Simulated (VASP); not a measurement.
# MgSc in VASP: notebook

Runs on MgSc. Level: r2SCAN. Tasks: single point.

Program: VASP 6.6.1. These are calculated values, not measurements. Logs are shortened: lines on timing, memory, paths and dates and some standing lists are left out, and cuts for length are marked.

**1. The cell of the first run**

It takes space group Pm-3m (No. 221, cubic). Conventional cell: a = 3.596 Å, b = 3.596 Å, c = 3.596 Å, α = 90.00°, β = 90.00°, γ = 90.00°. Mg (site symmetry m-3m) has 8 Sc at 3.11 Å and 6 Mg at 3.60 Å within 4.1 Å. Sc (site symmetry m-3m) has 8 Mg at 3.11 Å and 6 Sc at 3.60 Å within 4.1 Å.

**2. Single point, r2SCAN**

Input file POSCAR:

```
MgSc
1.0
    3.5964512400      0.0000000000      0.0000000000
    0.0000000000      3.5964512400      0.0000000000
    0.0000000000      0.0000000000      3.5964512400
Mg Sc
1 1
Direct
    0.0000000000      0.0000000000      0.0000000000
    0.5000000000      0.5000000000      0.5000000000
```

Input file INCAR.step1:

```
SYSTEM = MgSc
  PREC = Accurate
  ENCUT = 520
  ISMEAR = 1
  SIGMA = 0.1
  LREAL = .FALSE.
  LASPH = .TRUE.
  NELM = 100
  NBANDS = 14
  GGA = PE
  ALGO = Normal
  EDIFF = 1E-4
  LWAVE = .TRUE.
  LCHARG = .FALSE.
```

Input file INCAR.step2:

```
SYSTEM = MgSc
  PREC = Accurate
  ENCUT = 520
  EDIFF = 1E-6
  ISMEAR = 1
  SIGMA = 0.1
  LREAL = .FALSE.
  LASPH = .TRUE.
  NELM = 100
  ALGO = Normal
  ISIF = 2
  LWAVE = .FALSE.
  LCHARG = .FALSE.
  METAGGA = R2SCAN
  LMIXTAU = .TRUE.
  NBANDS = 14
  ISTART = 1
```

Input file KPOINTS:

```
Automatic mesh
0
G
  5 5 5
  0 0 0
```

Potentials or basis: VASP PAW PBE potentials, release 64 (Mg, Sc_sv).

The run is started by

```bash
$ cat potpaw_PBE.64/Mg/POTCAR potpaw_PBE.64/Sc_sv/POTCAR > POTCAR
$ cp INCAR.step1 INCAR
$ mpirun -np 1 vasp_std > vasp.out
$ cp INCAR.step2 INCAR
$ mpirun -np 1 vasp_std > vasp.out
```

OUTCAR:

```text
SYSTEM = MgSc
   PREC = Accurate
   ENCUT = 520
   EDIFF = 1E-6
   ISMEAR = 1
   LREAL = .FALSE.
   LASPH = .TRUE.
   NELM = 100
   ISIF = 2
   METAGGA = R2SCAN
   ISTART = 1

 ion  position               nearest neighbor table
   1  0.000  0.000  0.000-   2 3.11   2 3.11   2 3.11   2 3.11   2 3.11   2 3.11   2 3.11   2 3.11

   2  0.500  0.500  0.500-   1 3.11   1 3.11   1 3.11   1 3.11   1 3.11   1 3.11   1 3.11   1 3.11

  LATTYP: Found a simple cubic cell.
 ALAT       =     3.5964512400

  Lattice vectors:

 A1 = (   3.5964512400,   0.0000000000,   0.0000000000)
 A2 = (   0.0000000000,   3.5964512400,   0.0000000000)
 A3 = (   0.0000000000,   0.0000000000,   3.5964512400)

Analysis of symmetry for initial positions (statically):
=====================================================================
 Subroutine PRICEL returns:
 Original cell was already a primitive cell.

 Routine SETGRP: Setting up the symmetry group for a
 simple cubic supercell.

 Subroutine GETGRP returns: Found 48 space group operations
 (whereof 48 operations were pure point group operations)
 out of a pool of 48 trial point group operations.

The static configuration has the point symmetry O_h .

Analysis of symmetry for dynamics (positions and initial velocities):
=====================================================================
 Subroutine PRICEL returns:
 Original cell was already a primitive cell.

 Routine SETGRP: Setting up the symmetry group for a
 simple cubic supercell.

 Subroutine GETGRP returns: Found 48 space group operations
 (whereof 48 operations were pure point group operations)
 out of a pool of 48 trial point group operations.

The dynamic configuration has the point symmetry O_h .

 Subroutine INISYM returns: Found 48 space group operations
 (whereof 48 operations are pure point group operations),
 and found     1 'primitive' translations

----------------------------------------------------------------------------------------

                                     Primitive cell

  volume of cell :      46.5182

  direct lattice vectors                    reciprocal lattice vectors
     3.596451240  0.000000000  0.000000000     0.278051872  0.000000000  0.000000000
     0.000000000  3.596451240  0.000000000     0.000000000  0.278051872  0.000000000
     0.000000000  0.000000000  3.596451240     0.000000000  0.000000000  0.278051872

  length of vectors
     3.596451240  3.596451240  3.596451240     0.278051872  0.278051872  0.278051872

  position of ions in fractional coordinates (direct lattice)
     0.000000000  0.000000000  0.000000000
     0.500000000  0.500000000  0.500000000

  ion indices of the primitive-cell ions
   primitive index   ion index
                 1           1
                 2           2

----------------------------------------------------------------------------------------

 KPOINTS: Automatic mesh

Automatic generation of k-mesh.
 Grid dimensions read from file:
 generate k-points for:    5    5    5

 Generating k-lattice:

  Cartesian coordinates                     Fractional coordinates (reciprocal lattice)
     0.055610374  0.000000000  0.000000000     0.200000000  0.000000000  0.000000000
     0.000000000  0.055610374  0.000000000     0.000000000  0.200000000  0.000000000
     0.000000000  0.000000000  0.055610374     0.000000000  0.000000000  0.200000000

  Length of vectors
     0.055610374  0.055610374  0.055610374

  Shift w.r.t. Gamma in fractional coordinates (k-lattice)
     0.000000000  0.000000000  0.000000000

 Subroutine IBZKPT returns following result:
 ===========================================

 Found     10 irreducible k-points:

 Following reciprocal coordinates:
            Coordinates               Weight
  0.000000  0.000000  0.000000      1.000000
  0.200000  0.000000  0.000000      6.000000
  0.400000  0.000000  0.000000      6.000000
  0.200000  0.200000  0.000000     12.000000
  0.400000  0.200000  0.000000     24.000000
  0.400000  0.400000  0.000000     12.000000
  0.200000  0.200000  0.200000      8.000000
  0.400000  0.200000  0.200000     24.000000
  0.400000  0.400000  0.200000     24.000000
  0.400000  0.400000  0.400000      8.000000
   k-points           NKPTS =     10   k-points in BZ     NKDIM =     10   number of bands    NBANDS=     14
   number of dos      NEDOS =    301   number of ions     NIONS =      2
   total plane-waves  NPLWV =  21952
   dimension x,y,z NGX =    28 NGY =   28 NGZ =   28
   dimension x,y,z NGXF=    56 NGYF=   56 NGZF=   56
   ions per type =               1   1
   NGX,Y,Z   is equivalent  to a cutoff of  12.94, 12.94, 12.94 a.u.
   NGXF,Y,Z  is equivalent  to a cutoff of  25.89, 25.89, 25.89 a.u.
 SYSTEM =  MgSc
   PREC   = accura    normal or accurate (medium, high low for compatibility)
   ISTART =      1    job   : 0-new  1-cont  2-samecut
   ICHARG =      0    charge: 1-file 2-atom 10-const
   ISPIN  =      1    spin polarized calculation?
   LNONCOLLINEAR =      F non collinear calculations
   LSORBIT =      F    spin-orbit coupling
   LASPH  =      T    aspherical Exc in radial PAW
   ENCUT  =  520.0 eV  38.22 Ry    6.18 a.u.   6.69  6.69  6.69*2*pi/ulx,y,z
   NELM   =    100;   NELMIN=  2; NELMDL=  0     # of ELM steps
   EDIFF  = 0.1E-05   stopping-criterion for ELM
   LREAL  =      F    real-space projection
   EDIFFG = 0.1E-04   stopping-criterion for IOM
   NSW    =      0    number of steps for IOM
   IBRION =     -1    ionic relax: 0-MD 1-quasi-New 2-CG
   NFREE  =      0    steps in history (QN), initial steepest desc. (CG)
   ISIF   =      2    stress and relaxation
   ISYM   =      2    0-nonsym 1-usesym 2-fastsym
   POTIM  = 0.5000    time-step for ionic-motion
   TEBEG  =    0.0;   TEEND  =   0.0 temperature during run
   PSTRESS=    0.0 pullay stress
   NELECT =      13.0000    total number of electrons
   NUPDOWN=      -1.0000    fix difference up-down
   EMIN   =  10.00;   EMAX   =-10.00  energy-range for DOS
   EFERMI =   0.00;   METHOD = LEGACY
   ISMEAR =     1;   SIGMA  =   0.10  broadening in eV -4-tet -1-fermi 0-gaus
   EFERMI_NEDOS =   21; number of points for ismear=-14 and -15
   IALGO  =     38    algorithm
   IMIX   =      4    mixing-type and parameters
     AMIX     =   0.40;   BMIX     =  1.00
     AMIX_MAG =   1.60;   BMIX_MAG =  1.00
  volume/ion in A,a.u.               =      23.26       156.96
  Fermi-wavevector in a.u.,A,eV,Ry     =   1.070324  2.022618 15.586734  1.145593
  Thomas-Fermi vector in A             =   2.206030
   LORBIT       =      0    0 simple, 1 ext, 2 COOP (PROOUT), +10 PAW based schemes
   METAGGA = R2SCAN    functional components
   LHFCALC =     F    Hartree Fock is set to
   AEXX    =    0.0000 exact exchange contribution
   IVDW    =     0    specifies the selected vdW correction
   LEPSILON=     F    determine dielectric tensor
   LRPA    =     F    only Hartree local field effects (RPA)
 non-spin polarized calculation
 Methfessel and Paxton  Order N= 1 SIGMA  =   0.10
  energy-cutoff  :      520.00
  volume of cell :       46.52
 maximum number of plane-waves:      1269
 NGX is ok and might be reduce to    28
   NGX = 13   NGY = 13   NGZ = 13

 number of electron      12.9999996 magnetization

 Free energy of the ion-electron system (eV)
  ---------------------------------------------------
  ext. energy  EPLUGINS =         0.00000000
  ---------------------------------------------------
  free energy    TOTEN  =       -15.66544376 eV

  energy without entropy =      -15.66517961  energy(sigma->0) =      -15.66535571

 E-fermi :   3.1239     XC(G=0):  -9.9465

 val. band max:        3.0750347017   @ k =   0.2000   0.2000   0.2000
 cond. band min:       3.2604024122   @ k =   0.2000   0.0000   0.0000
 fundamental gap:      0.1853677104
 Fermi energy:         3.1238980937

 k-point     1 :       0.0000    0.0000    0.0000
  band No.  band energies     occupation
      1     -48.8445      2.00000
      2     -26.4455      2.00000
      3     -26.4455      2.00000
      4     -26.4455      2.00000
      5      -3.2155      2.00000
      6       3.0554      1.90916
      7       3.0554      1.90916
      8       5.7808      0.00000
      9       5.7808      0.00000
     10       5.7808      0.00000
     11       8.6027      0.00000
     12       8.6027      0.00000
     13       8.6027      0.00000
     14      11.9087      0.00000

 k-point     2 :       0.2000    0.0000    0.0000
  band No.  band energies     occupation
      1     -48.8423      2.00000
      2     -26.4761      2.00000
      3     -26.4430      2.00000
      4     -26.4430      2.00000
      5      -2.6852      2.00000
      6       2.7025      2.00000
      7       3.2604     -0.06594
      8       5.2616      0.00000
      9       5.2616      0.00000
     10       5.8273      0.00000
     11       7.0586      0.00000
     12       9.5372      0.00000
     13       9.5372      0.00000
     14      11.3773      0.00000

 k-point     3 :       0.4000    0.0000    0.0000
  band No.  band energies     occupation
      1     -48.8389      2.00000
      2     -26.5252      2.00000
      3     -26.4388      2.00000
      4     -26.4388      2.00000
      5      -1.1910      2.00000
      6       0.9432      2.00000
      7       3.6458     -0.00000
      8       4.6874     -0.00000
      9       4.6874     -0.00000
     10       5.9044      0.00000
     11       6.5999      0.00000
     12      10.4318      0.00000
     13      11.3716      0.00000
     14      11.3716      0.00000

 k-point     4 :       0.2000    0.2000    0.0000
  band No.  band energies     occupation
      1     -48.8402      2.00000
      2     -26.4740      2.00000
      3     -26.4722      2.00000
      4     -26.4404      2.00000
      5      -2.1730      2.00000
      6       2.9090      2.00959
      7       3.0429      1.98528
      8       4.6610     -0.00000
      9       5.2364      0.00000
     10       5.4746      0.00000
     11       7.3669      0.00000
     12       8.0866      0.00000
     13      10.3810      0.00000
     14      11.7069      0.00000

 k-point     5 :       0.4000    0.2000    0.0000
  band No.  band energies     occupation
      1     -48.8368      2.00000
      2     -26.5215      2.00000
      3     -26.4682      2.00000
      4     -26.4362      2.00000
      5      -0.7438      2.00000
      6       1.3115      2.00000
      7       3.5730     -0.00000
      8       4.2146     -0.00000
      9       4.7884     -0.00000
     10       5.5020      0.00000
     11       6.6545      0.00000
     12       9.0850      0.00000
     13      10.5682      0.00000
     14      12.1484      0.00000

 k-point     6 :       0.4000    0.4000    0.0000
  band No.  band energies     occupation
      1     -48.8334      2.00000
      2     -26.5158      2.00000
      3     -26.5151      2.00000
      4     -26.4321      2.00000
      5       0.3673      2.00000
      6       2.0489      2.00000
      7       2.6978      2.00000
      8       3.7508     -0.00000
      9       4.9421     -0.00000
     10       5.0059     -0.00000
     11       6.5240      0.00000
     12       7.9735      0.00000
     13       9.2044      0.00000
     14      13.0436      0.00000

 k-point     7 :       0.2000    0.2000    0.2000
  band No.  band energies     occupation
      1     -48.8381      2.00000
      2     -26.4718      2.00000
      3     -26.4693      2.00000
      4     -26.4693      2.00000
      5      -1.6807      2.00000
      6       3.0750      1.72758
      7       3.0750      1.72758
      8       4.5009     -0.00000
      9       4.8962     -0.00000
     10       4.8962     -0.00000
     11       8.1209      0.00000
     12       8.1209      0.00000
     13       8.7504      0.00000
     14      13.5116      0.00000

 k-point     8 :       0.4000    0.2000    0.2000
  band No.  band energies     occupation
      1     -48.8347      2.00000
      2     -26.5179      2.00000
      3     -26.4660      2.00000
      4     -26.4647      2.00000
      5      -0.3254      2.00000
      6       1.6698      2.00000
      7       3.4350     -0.00010
      8       4.2053     -0.00000
      9       4.7528     -0.00000
     10       5.0357     -0.00000
     11       6.8466      0.00000
     12       9.4328      0.00000
     13       9.6363      0.00000
     14      11.1504      0.00000

 k-point     9 :       0.4000    0.4000    0.2000
  band No.  band energies     occupation
      1     -48.8314      2.00000
      2     -26.5125      2.00000
      3     -26.5119      2.00000
      4     -26.4607      2.00000
      5       0.7087      2.00000
      6       2.3625      2.00000
      7       2.5643      2.00000
      8       3.9110     -0.00000
      9       4.9739     -0.00000
     10       5.0985     -0.00000
     11       6.7830      0.00000
     12       8.0687      0.00000
     13       9.0192      0.00000
     14      10.5377      0.00000

 k-point    10 :       0.4000    0.4000    0.4000
  band No.  band energies     occupation
      1     -48.8281      2.00000
      2     -26.5073      2.00000
      3     -26.5065      2.00000
      4     -26.5065      2.00000
      5       1.5050      2.00000
      6       2.3568      2.00000
      7       2.3568      2.00000
      8       5.0160     -0.00000
      9       5.2685      0.00000
     10       5.2685      0.00000
     11       7.3927      0.00000
     12       7.3927      0.00000
     13       7.6140      0.00000
     14      10.4318      0.00000

------------------------ aborting loop because EDIFF is reached ----------------------------------------

  FORCE on cell =-STRESS in cart. coord.  units (eV):
  Direction    XX          YY          ZZ          XY          YZ          ZX
  --------------------------------------------------------------------------------------
  -------------------------------------------------------------------------------------
  Total       -0.0162391     -0.0162391     -0.0162391      0.0000000      0.0000000      0.0000000
  in kB       -0.5593065     -0.5593065     -0.5593065      0.0000000      0.0000000      0.0000000
  external PRESSURE =      -0.5593065 kB  Pullay stress =       0.0000000 kB

 VOLUME and BASIS-vectors are now :
 -----------------------------------------------------------------------------
  energy-cutoff  :      520.00
  volume of cell :       46.52
      direct lattice vectors                 reciprocal lattice vectors
     3.596451240  0.000000000  0.000000000     0.278051872  0.000000000  0.000000000
     0.000000000  3.596451240  0.000000000     0.000000000  0.278051872  0.000000000
     0.000000000  0.000000000  3.596451240     0.000000000  0.000000000  0.278051872

 POSITION                                       TOTAL-FORCE (eV/Angst)
 -----------------------------------------------------------------------------------
      0.00000      0.00000      0.00000         0.000000      0.000000      0.000000
      1.79823      1.79823      1.79823         0.000000      0.000000      0.000000
 -----------------------------------------------------------------------------------
    total drift:                                0.000000      0.000000      0.000000

  FREE ENERGIE OF THE ION-ELECTRON SYSTEM (eV)
  ---------------------------------------------------
  free  energy   TOTEN  =       -15.6654437617 eV

  energy  without entropy=      -15.6651796055  energy(sigma->0) =      -15.66535571
```

Run time: 15 s. Hardware: 1 thread of Intel Xeon 6975P-C (Granite Rapids), shared host; peak memory 0.16 GiB.

What came out:

```yaml
Free_energy: -15.6654 eV
Pressure: -0.1 GPa
```

Levels at points of the mesh, in eV from the Fermi level:
| k point | band 5 | band 6 | band 7 | band 8 | band 9 | band 10 |
| --- | --- | --- | --- | --- | --- | --- |
| (0.00, 0.00, 0.00) | -6.34 | -0.07 | -0.07 | 2.66 | 2.66 | 2.66 |

Caveat: the PAW data sets were made with another functional, which shifts forces and pressure a little.

[end of part 1 of 2]
